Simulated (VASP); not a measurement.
# BN (a cell with a defect) in VASP: a series of runs

Runs on BN (a cell with a defect). Level: PBE. Tasks: single point.

All numbers are computed with VASP 6.6.1; they aren't measurements. Logs are shortened: lines on timing, memory, paths and dates and some standing lists are left out, and cuts for length are marked.

## (1) The cell of the first run

The cell holds a defect, 34 atoms: a = 7.465 Å, b = 7.465 Å, c = 6.495 Å, α = 90.00°, β = 90.00°, γ = 120.00°.

## (2) Single point, PBE, collinear spin

INCAR reads:

```
SYSTEM = BN
PREC     = Accurate       ! precision mode
ENCUT    = 520            ! plane-wave cutoff, eV
EDIFF    = 1E-6           ! SCF threshold, eV
ISMEAR   = 0              ! smearing method
SIGMA    = 0.01           ! smearing width, eV
LREAL    = Auto         
LASPH    = .True.         ! aspherical terms in the spheres
NELM     = 200            ! most SCF steps
ALGO     = Normal         ! electronic algorithm
ISIF     = 2              ! what is computed and relaxed
LWAVE    = .False.        ! write WAVECAR
LCHARG   = .False.        ! write CHGCAR
ISPIN    = 2              ! spin polarisation
MAGMOM   = 0 0 0 0.01 0 0 0 0 0 0 0 0 0 0 0.01 0 0 0 0 0.03 0 0.01 0 0 0.29 0 0.01 0 0 0 0.24 0 0.01 0 ! initial moments
LORBIT   = 11             ! projections on sites
NUPDOWN  = 1.0            ! fixed moment
GGA      = PE             ! functional
NBANDS   = 95             ! bands
NELECT   = 135.0        
GGA_COMPAT= .False.
```

KPOINTS reads:

```
Automatic mesh
0
Gamma
  1 1 1
  0.25 0.25 0.25
```

POSCAR reads:

```
BN
1.0
    7.4650312844      0.0000000000      0.0000000000
   -3.7325156422      6.4649067324      0.0000000000
    0.0000000000      0.0000000000      6.4954828762
B N
17 17
Direct
    0.1122060349      0.2236321399      0.2497168462
    0.1692865588      0.0847552812      0.7493468494
    0.1118565892      0.5559219358      0.2496107850
    0.2286418693      0.4515420342      0.7498759917
    0.1114880492      0.8891524992      0.2495625390
    0.2157672678      0.7708077653      0.7499218968
    0.4460527523      0.2244231084      0.2496206404
    0.5779693830      0.0860622618      0.7499902962
    0.4457017707      0.5560697674      0.2493631145
    0.4453592537      0.8891663336      0.2499865516
    0.5565172461      0.7715234036      0.7507102081
    0.7792091278      0.2236105813      0.2498292869
    0.8870848767      0.1115753617      0.7499497005
    0.7780201949      0.5560536536      0.2492733578
    0.8833981643      0.4509837889      0.7494027446
    0.7784526123      0.8892260691      0.2495682332
    0.8732993602      0.7683025926      0.7495713512
    0.1125859855      0.2281400796      0.7495539533
    0.2227872565      0.1122191146      0.2497940596
    0.1085016663      0.5544788815      0.7497089589
    0.2227223648      0.4455027153      0.2496062093
    0.1083565015      0.8836687547      0.7496430927
    0.2227801490      0.7788859765      0.2496964675
    0.5561377819      0.1123251367      0.2500630094
    0.4436456386      0.5593892124      0.7510398915
    0.5560763360      0.4456177461      0.2490295541
    0.4373214517      0.8850693837      0.7505759932
    0.5562053477      0.7790409933      0.2498163655
    0.7796942672      0.2275554215      0.7497623020
    0.8895359452      0.1123386454      0.2498181668
    0.7739200094      0.5561025515      0.7478645471
    0.8894276185      0.4455483467      0.2494637624
    0.7779615320      0.8932976908      0.7503835748
    0.8894447182      0.7789845399      0.2489592020
```

Potentials or basis: VASP PAW PBE potentials, release 64 (B, N).

Launch:

```sh
$ cat potpaw_PBE.64/B/POTCAR potpaw_PBE.64/N/POTCAR > POTCAR
$ mpirun -np 1 vasp_std > vasp.out
```

OUTCAR:

```text
SYSTEM = BN
   PREC = Accurate
   ENCUT = 520
   EDIFF = 1E-6
   ISMEAR = 0
   LREAL = Auto
   LASPH = .True.
   NELM = 200
   ISIF = 2
   ISPIN = 2
   LORBIT = 11
   NUPDOWN = 1.0
   GGA = PE
   NELECT = 135.0

 ion  position               nearest neighbor table
   1  0.112  0.224  0.250-  21 1.43  19 1.44  30 1.44
   2  0.169  0.085  0.749-  22 1.33  18 1.33
   3  0.112  0.556  0.250-  21 1.43  32 1.44  23 1.44
   4  0.229  0.452  0.750-  25 1.39  20 1.44  18 1.44
   5  0.111  0.889  0.250-  23 1.43  34 1.44  19 1.44
   6  0.216  0.771  0.750-  20 1.40  22 1.42  27 1.43
   7  0.446  0.224  0.250-  26 1.43  24 1.44  19 1.44
   8  0.578  0.086  0.750-  27 1.33  29 1.34
   9  0.446  0.556  0.249-  26 1.43  28 1.44  21 1.44
  10  0.445  0.889  0.250-  28 1.43  23 1.44  24 1.44
  11  0.557  0.772  0.751-  25 1.37  33 1.43  27 1.50
  12  0.779  0.224  0.250-  30 1.43  32 1.43  24 1.44
  13  0.887  0.112  0.750-  33 1.41  29 1.44  18 1.46
  14  0.778  0.556  0.249-  32 1.43  26 1.43  34 1.44
[... 8 lines left out ...]
  23  0.223  0.779  0.250-   5 1.43  10 1.44   3 1.44
  24  0.556  0.112  0.250-   7 1.44  12 1.44  10 1.44
  25  0.444  0.559  0.751-  11 1.37   4 1.39
  26  0.556  0.446  0.249-   9 1.43   7 1.43  14 1.43
  27  0.437  0.885  0.751-   8 1.33   6 1.43  11 1.50
  28  0.556  0.779  0.250-  10 1.43  16 1.44   9 1.44
  29  0.780  0.228  0.750-   8 1.34  13 1.44  15 1.45
  30  0.890  0.112  0.250-  12 1.43   1 1.44  16 1.44
  31  0.774  0.556  0.748-  17 1.37  15 1.39
  32  0.889  0.446  0.249-  14 1.43  12 1.43   3 1.44
  33  0.778  0.893  0.750-  13 1.41  17 1.43  11 1.43
  34  0.889  0.779  0.249-  16 1.43   5 1.44  14 1.44

  LATTYP: Found a hexagonal cell.
 ALAT       =     7.4650312844
 C/A-ratio  =     0.8701213202

  Lattice vectors:

 A1 = (   7.4650312844,   0.0000000000,   0.0000000000)
 A2 = (  -3.7325156422,   6.4649067324,   0.0000000000)
 A3 = (   0.0000000000,   0.0000000000,   6.4954828762)

Analysis of symmetry for initial positions (statically):
=====================================================================
 Subroutine PRICEL returns:
 Original cell was already a primitive cell.

 Routine SETGRP: Setting up the symmetry group for a
 hexagonal supercell.

 Subroutine GETGRP returns: Found  1 space group operations
 (whereof  1 operations were pure point group operations)
 out of a pool of 24 trial point group operations.

The static configuration has the point symmetry C_1 .

Analysis of symmetry for dynamics (positions and initial velocities):
=====================================================================
 Subroutine PRICEL returns:
 Original cell was already a primitive cell.

 Routine SETGRP: Setting up the symmetry group for a
 hexagonal supercell.

 Subroutine GETGRP returns: Found  1 space group operations
 (whereof  1 operations were pure point group operations)
 out of a pool of 24 trial point group operations.

The dynamic configuration has the point symmetry C_1 .

Analysis of structural, dynamic, and magnetic symmetry:
=====================================================================
 Subroutine PRICEL returns:
 Original cell was already a primitive cell.

 Routine SETGRP: Setting up the symmetry group for a
 hexagonal supercell.

 Subroutine GETGRP returns: Found  1 space group operations
 (whereof  1 operations were pure point group operations)
 out of a pool of 24 trial point group operations.

The overall configuration has the point symmetry C_1 .

 Subroutine INISYM returns: Found  1 space group operations
 (whereof  1 operations are pure point group operations),
 and found     1 'primitive' translations

----------------------------------------------------------------------------------------

                                     Primitive cell

  volume of cell :     313.4768

  direct lattice vectors                    reciprocal lattice vectors
     7.465031284  0.000000000  0.000000000     0.133957911  0.077340636  0.000000000
[... 112 lines left out ...]
  0.500000 -0.250000  0.250000      2.000000
   k-points           NKPTS =      6   k-points in BZ     NKDIM =      6   number of bands    NBANDS=     95
   number of dos      NEDOS =    301   number of ions     NIONS =     34
   total plane-waves  NPLWV = 150528
   dimension x,y,z NGX =    56 NGY =   56 NGZ =   48
   dimension x,y,z NGXF=   112 NGYF=  112 NGZF=   96
   ions per type =              17  17
   NGX,Y,Z   is equivalent  to a cutoff of  12.47, 12.47, 12.29 a.u.
   NGXF,Y,Z  is equivalent  to a cutoff of  24.94, 24.94, 24.57 a.u.
 SYSTEM =  BN
   PREC   = accura    normal or accurate (medium, high low for compatibility)
   ISTART =      0    job   : 0-new  1-cont  2-samecut
   ICHARG =      2    charge: 1-file 2-atom 10-const
   ISPIN  =      2    spin polarized calculation?
   LNONCOLLINEAR =      F non collinear calculations
   LSORBIT =      F    spin-orbit coupling
   LASPH  =      T    aspherical Exc in radial PAW
   ENCUT  =  520.0 eV  38.22 Ry    6.18 a.u.  13.88 13.88 12.08*2*pi/ulx,y,z
   NELM   =    200;   NELMIN=  2; NELMDL= -5     # of ELM steps
   EDIFF  = 0.1E-05   stopping-criterion for ELM
   LREAL  =      T    real-space projection
   EDIFFG = 0.1E-04   stopping-criterion for IOM
   NSW    =      0    number of steps for IOM
   IBRION =     -1    ionic relax: 0-MD 1-quasi-New 2-CG
   NFREE  =      0    steps in history (QN), initial steepest desc. (CG)
   ISIF   =      2    stress and relaxation
   ISYM   =      2    0-nonsym 1-usesym 2-fastsym
   POTIM  = 0.5000    time-step for ionic-motion
   TEBEG  =    0.0;   TEEND  =   0.0 temperature during run
   PSTRESS=    0.0 pullay stress
   NELECT =     135.0000    total number of electrons
   NUPDOWN=       1.0000    fix difference up-down
   EMIN   =  10.00;   EMAX   =-10.00  energy-range for DOS
   EFERMI =   0.00;   METHOD = LEGACY
   ISMEAR =     0;   SIGMA  =   0.01  broadening in eV -4-tet -1-fermi 0-gaus
   EFERMI_NEDOS =   21; number of points for ismear=-14 and -15
   IALGO  =     38    algorithm
   IMIX   =      4    mixing-type and parameters
     AMIX     =   0.40;   BMIX     =  1.00
     AMIX_MAG =   1.60;   BMIX_MAG =  1.00
  volume/ion in A,a.u.               =       9.22        62.22
  Fermi-wavevector in a.u.,A,eV,Ry     =   1.236282  2.336235 20.795061  1.528394
  Thomas-Fermi vector in A             =   2.370897
   LORBIT       =     11    0 simple, 1 ext, 2 COOP (PROOUT), +10 PAW based schemes
   GGA     = PE    functional components
   LHFCALC =     F    Hartree Fock is set to
   AEXX    =    0.0000 exact exchange contribution
   IVDW    =     0    specifies the selected vdW correction
   LEPSILON=     F    determine dielectric tensor
   LRPA    =     F    only Hartree local field effects (RPA)
 spin polarized calculation
 Gauss-broadening in eV      SIGMA  =   0.01
  energy-cutoff  :      520.00
  volume of cell :      313.48
 maximum number of plane-waves:      8452
   NGX = 27   NGY = 27   NGZ = 25

 number of electron     135.0000007 magnetization       1.0000022

 Free energy of the ion-electron system (eV)
  ---------------------------------------------------
  ext. energy  EPLUGINS =         0.00000000
  ---------------------------------------------------
  free energy    TOTEN  =      -292.34373312 eV

  energy without entropy =     -292.34373312  energy(sigma->0) =     -292.34373312

 E-fermi :   2.2017     XC(G=0):  -9.8928

 val. band max:        2.1385276929   @ k =  -0.2500  -0.2500   0.2500
 cond. band min:       2.6685530558   @ k =   0.5000  -0.2500   0.2500
 fundamental gap:      0.5300253629
 Fermi energy:         2.2016840341

 spin component 1

 k-point     1 :       0.2500    0.2500    0.2500
  band No.  band energies     occupation
      1     -16.3390      1.00000
      2     -15.9000      1.00000
      3     -15.2917      1.00000
      4     -14.7482      1.00000
      5     -14.6082      1.00000
      6     -14.2465      1.00000
[... 481 lines left out ...]
     78       8.1729      0.00000
     79       8.4900      0.00000
 Fermi energy:         2.2016840341

 spin component 2

 k-point     1 :       0.2500    0.2500    0.2500
  band No.  band energies     occupation
      1     -16.3222      1.00000
      2     -15.8616      1.00000
      3     -15.2504      1.00000
      4     -14.7479      1.00000
      5     -14.5877      1.00000
      6     -14.2462      1.00000
[... 481 lines left out ...]
     78       8.1740      0.00000
     79       8.4988      0.00000
 [bands above 79 left out]

------------------------ aborting loop because EDIFF is reached ----------------------------------------

  FORCE on cell =-STRESS in cart. coord.  units (eV):
  Direction    XX          YY          ZZ          XY          YZ          ZX
  --------------------------------------------------------------------------------------
  -------------------------------------------------------------------------------------
  Total       19.2205719     22.7291813     -3.1747776     -1.2337359     -0.0049081      0.0040555
  in kB       98.2361987    116.1686753    -16.2262647     -6.3056149     -0.0250852      0.0207278
  external PRESSURE =      66.0595364 kB  Pullay stress =       0.0000000 kB

 VOLUME and BASIS-vectors are now :
 -----------------------------------------------------------------------------
  energy-cutoff  :      520.00
  volume of cell :      313.48
      direct lattice vectors                 reciprocal lattice vectors
     7.465031284  0.000000000  0.000000000     0.133957911  0.077340636  0.000000000
    -3.732515642  6.464906732  0.000000000     0.000000000  0.154681273  0.000000000
     0.000000000  0.000000000  6.495482876     0.000000000  0.000000000  0.153953142

 POSITION                                       TOTAL-FORCE (eV/Angst)
 -----------------------------------------------------------------------------------
      0.00291      1.44576      1.62203        -0.176833      0.096910     -0.001983
      0.94738      0.54793      4.86737        -0.017440     -0.167936      0.006363
     -1.23997      3.59398      1.62134        -0.191652      0.122158     -0.001746
      0.02143      2.91918      4.87081         0.151732      0.043983      0.009386
     -2.48651      5.74829      1.62103        -0.164722      0.088135     -0.005074
     -1.26634      4.98320      4.87110         0.168629     -0.086254      0.000975
[... 26 lines left out ...]
      2.47326      5.77509      4.87410        -0.192470      0.057435     -0.002132
      3.73216      5.03606      1.61711         0.174850     -0.102786      0.014044
 -----------------------------------------------------------------------------------
    total drift:                                0.001031      0.003810     -0.000475

  FREE ENERGIE OF THE ION-ELECTRON SYSTEM (eV)
  ---------------------------------------------------
  free  energy   TOTEN  =      -292.3437331168 eV

  energy  without entropy=     -292.3437331168  energy(sigma->0) =     -292.34373312

 total charge

# of ion       s       p       d       tot
------------------------------------------
    1        0.757   1.448   0.000   2.205
    2        0.830   1.335   0.000   2.165
    3        0.756   1.444   0.000   2.200
    4        0.753   1.450   0.000   2.203
    5        0.757   1.447   0.000   2.203
    6        0.760   1.467   0.000   2.227
[... 26 lines left out ...]
   33        1.233   2.829   0.000   4.062
   34        1.231   2.805   0.000   4.036
--------------------------------------------------
tot         34.009  71.670   0.000 105.679

 magnetization (x)

# of ion       s       p       d       tot
------------------------------------------
    1       -0.000  -0.000   0.000  -0.000
    2        0.001   0.007   0.000   0.008
    3       -0.000  -0.000   0.000  -0.000
    4        0.004   0.010   0.000   0.014
    5       -0.000  -0.000   0.000  -0.000
    6        0.000  -0.002   0.000  -0.002
[... 26 lines left out ...]
   33        0.000   0.010   0.000   0.010
   34       -0.000  -0.000   0.000  -0.000
--------------------------------------------------
tot          0.105   0.673   0.000   0.778
```

Run time: 5.6 min. Hardware: 1 thread of Intel Xeon 6975P-C (Granite Rapids), shared host; peak memory 0.61 GiB.

What came out:

* Free energy: -292.3437 eV
* Largest force: 0.341 eV/Å
* Net moment: 1.00 μB per cell
* Site moments: B -0.00, +0.01, +0.00, -0.01 (each value once); N +0.00, +0.03, -0.00, +0.01, +0.35, +0.33 (each value once) μB
* Valence electrons inside the program's atomic spheres: B 2.21, 2.17, 2.20, 2.23, 2.15, 2.19 (each value once); N 4.07, 4.03, 4.04, 4.05, 4.02, 3.87, 3.88, 4.06 (each value once)

Forces in eV/Å, atoms in the order of the input:
```
B   -0.177  0.097 -0.002
B   -0.017 -0.168  0.006
B   -0.192  0.122 -0.002
B    0.152  0.044  0.009
B   -0.165  0.088 -0.005
B    0.169 -0.086  0.001
B   -0.175  0.106  0.002
B    0.147 -0.082  0.003
B   -0.174  0.120  0.004
B   -0.179  0.104 -0.004
B    0.239 -0.182  0.000
B   -0.181  0.115 -0.001
B    0.278 -0.062  0.001
B   -0.182  0.110 -0.006
B    0.272  0.098 -0.016
B   -0.170  0.108 -0.002
B    0.141 -0.029 -0.016
N   -0.135 -0.029 -0.006
N    0.173 -0.088  0.000
N   -0.331 -0.017  0.002
N    0.183 -0.111  0.001
N   -0.107  0.126 -0.002
N    0.171 -0.103  0.004
N    0.178 -0.111 -0.002
N    0.156  0.006 -0.008
N    0.188 -0.118  0.009
N   -0.224  0.206 -0.009
N    0.167 -0.112 -0.001
N   -0.341  0.013  0.005
N    0.167 -0.105  0.001
N   -0.193  0.110  0.019
N    0.180 -0.122  0.002
N   -0.192  0.057 -0.002
N    0.175 -0.103  0.014
```

Caveat: the k points lie up to 0.97 Å⁻¹ apart; the cell carries a net charge on a neutralising background, which shifts energy and pressure; the cell is charged against a uniform background, so pressure and absolute levels hang on convention; the total moment is fixed, so each spin has its own Fermi level.

## (3) Single point, PBE, collinear spin

INCAR reads:

```
SYSTEM = BN
PREC = Accurate ; ENCUT = 520
EDIFF = 1E-6 ; ISMEAR = 0
SIGMA = 0.01 ; LREAL = Auto
LASPH = .True. ; NELM = 200
ALGO = Normal ; ISIF = 2
LWAVE = .False. ; LCHARG = .True.
ISPIN = 2 ; MAGMOM = 0 0.07 0 0.01 0 0 0 0.08 0 0 0.01 0 0.01 0 0.01 0 0.01 0.01 0 0.04 0 0.05 0 0 0.33 0 0.04 0 0.01 0 0.31 0 0.01 0
LORBIT = 11 ; NUPDOWN = 2.0
GGA = PE ; LELF = .True.
LVHAR = .True. ; NBANDS = 95
GGA_COMPAT = .False.
```

KPOINTS is that of step 2.

POSCAR reads:

```
BN
1.0
    7.4650312844      0.0000000000      0.0000000000
   -3.7325156422      6.4649067324      0.0000000000
    0.0000000000      0.0000000000      6.4954828762
B N
17 17
Direct
    0.1139382281      0.2232642284      0.2508248712
    0.2142528217      0.1033119666      0.7508777058
    0.1136194561      0.5558245535      0.2508303499
    0.2271734038      0.4459526608      0.7510145958
    0.1134004628      0.8892238206      0.2506046497
    0.2177223413      0.7717015452      0.7508432790
    0.4475920346      0.2238640357      0.2507494255
    0.5523094923      0.1029414655      0.7514504019
    0.4474414408      0.5560169649      0.2506007975
    0.4471674102      0.8892370046      0.2510363189
    0.5569494692      0.7759447404      0.7515624961
    0.7806825783      0.2232062087      0.2510303820
    0.8875820448      0.1124409928      0.7513948934
    0.7798496939      0.5559652619      0.2506077533
    0.8816650312      0.4461234327      0.7506919250
    0.7803095523      0.8892465202      0.2507182412
    0.8825674824      0.7755153232      0.7501890271
    0.1159290203      0.2223465813      0.7509988418
    0.2245500114      0.1120757953      0.2507522289
    0.1086194678      0.5520795329      0.7508349345
    0.2244397766      0.4453202569      0.2508456968
    0.1121845916      0.8880159344      0.7504159897
    0.2245261640      0.7787482374      0.2508301681
    0.5578126563      0.1121775940      0.2512163988
    0.4429113089      0.5614113294      0.7518088558
    0.5577792240      0.4453940371      0.2504002936
    0.4406994959      0.8875923377      0.7514511660
    0.5579703147      0.7789174107      0.2509536852
    0.7708161849      0.2218029783      0.7516773937
    0.8912925966      0.1122555714      0.2509702783
    0.7824558969      0.5614629097      0.7489963473
    0.8911334734      0.4453758610      0.2507921614
    0.7793223056      0.8936466779      0.7511829847
    0.8912212600      0.7788822745      0.2502190150
```

Potentials or basis: VASP PAW PBE potentials, release 64 (B, N).

Launch:

```sh
$ cat potpaw_PBE.64/B/POTCAR potpaw_PBE.64/N/POTCAR > POTCAR
$ mpirun -np 1 vasp_std > vasp.out
```

Run time: 5.7 min. Hardware: 1 thread of Intel Xeon 6975P-C (Granite Rapids), shared host; peak memory 0.61 GiB.

The run converged. Its results:

```yaml
Free_energy: -289.5891 eV
Pressure: 7.1 GPa
Largest_force: 0.365 eV/Å
Net_moment: 2.00 μB per cell
Site_moments: B +0.00, +0.16, -0.00, +0.01, +0.17 (each value once); N +0.01, +0.04, -0.00, +0.05, +0.00, +0.41, +0.40 (each value once) μB
Valence_electrons_inside_the_program's_atomic_spheres: B 2.21, 1.99, 1.98, 2.20, 2.22, 2.15 (each value once); N 4.02, 4.04, 4.03, 3.87, 4.05, 3.88, 4.06 (each value once)
```

Forces in eV/Å, atoms in the order of the input:
```
B   -0.183  0.097  0.000
B    0.000 -0.114 -0.001
B   -0.193  0.122  0.000
B    0.196  0.129  0.013
B   -0.170  0.093  0.001
B    0.197 -0.092  0.001
B   -0.178  0.108  0.005
B    0.162 -0.029  0.000
B   -0.180  0.104  0.005
B   -0.174  0.110  0.002
B    0.151 -0.172 -0.007
B   -0.180  0.119 -0.001
B    0.301  0.022 -0.006
B   -0.184  0.108 -0.006
B    0.357  0.036 -0.008
B   -0.179  0.112  0.000
B    0.153  0.010  0.001
N   -0.181 -0.129  0.001
N    0.186 -0.087 -0.003
N   -0.362 -0.046  0.000
N    0.188 -0.100 -0.001
N   -0.135  0.125  0.005
N    0.170 -0.114  0.000
N    0.176 -0.117 -0.006
N    0.124  0.005 -0.004
N    0.189 -0.112  0.006
N   -0.235  0.193 -0.004
N    0.170 -0.104 -0.003
N   -0.255  0.056 -0.007
N    0.169 -0.112 -0.001
N   -0.270 -0.047  0.009
N    0.181 -0.122  0.000
N   -0.187  0.055  0.000
N    0.175 -0.107  0.011
```

Stress tensor (GPa, compression positive):
```
 6.17 -0.56  0.00
-0.56 11.99  0.00
 0.00  0.00  3.01
```

Caveat: the k points lie up to 0.97 Å⁻¹ apart; the total moment is fixed, so each spin has its own Fermi level.
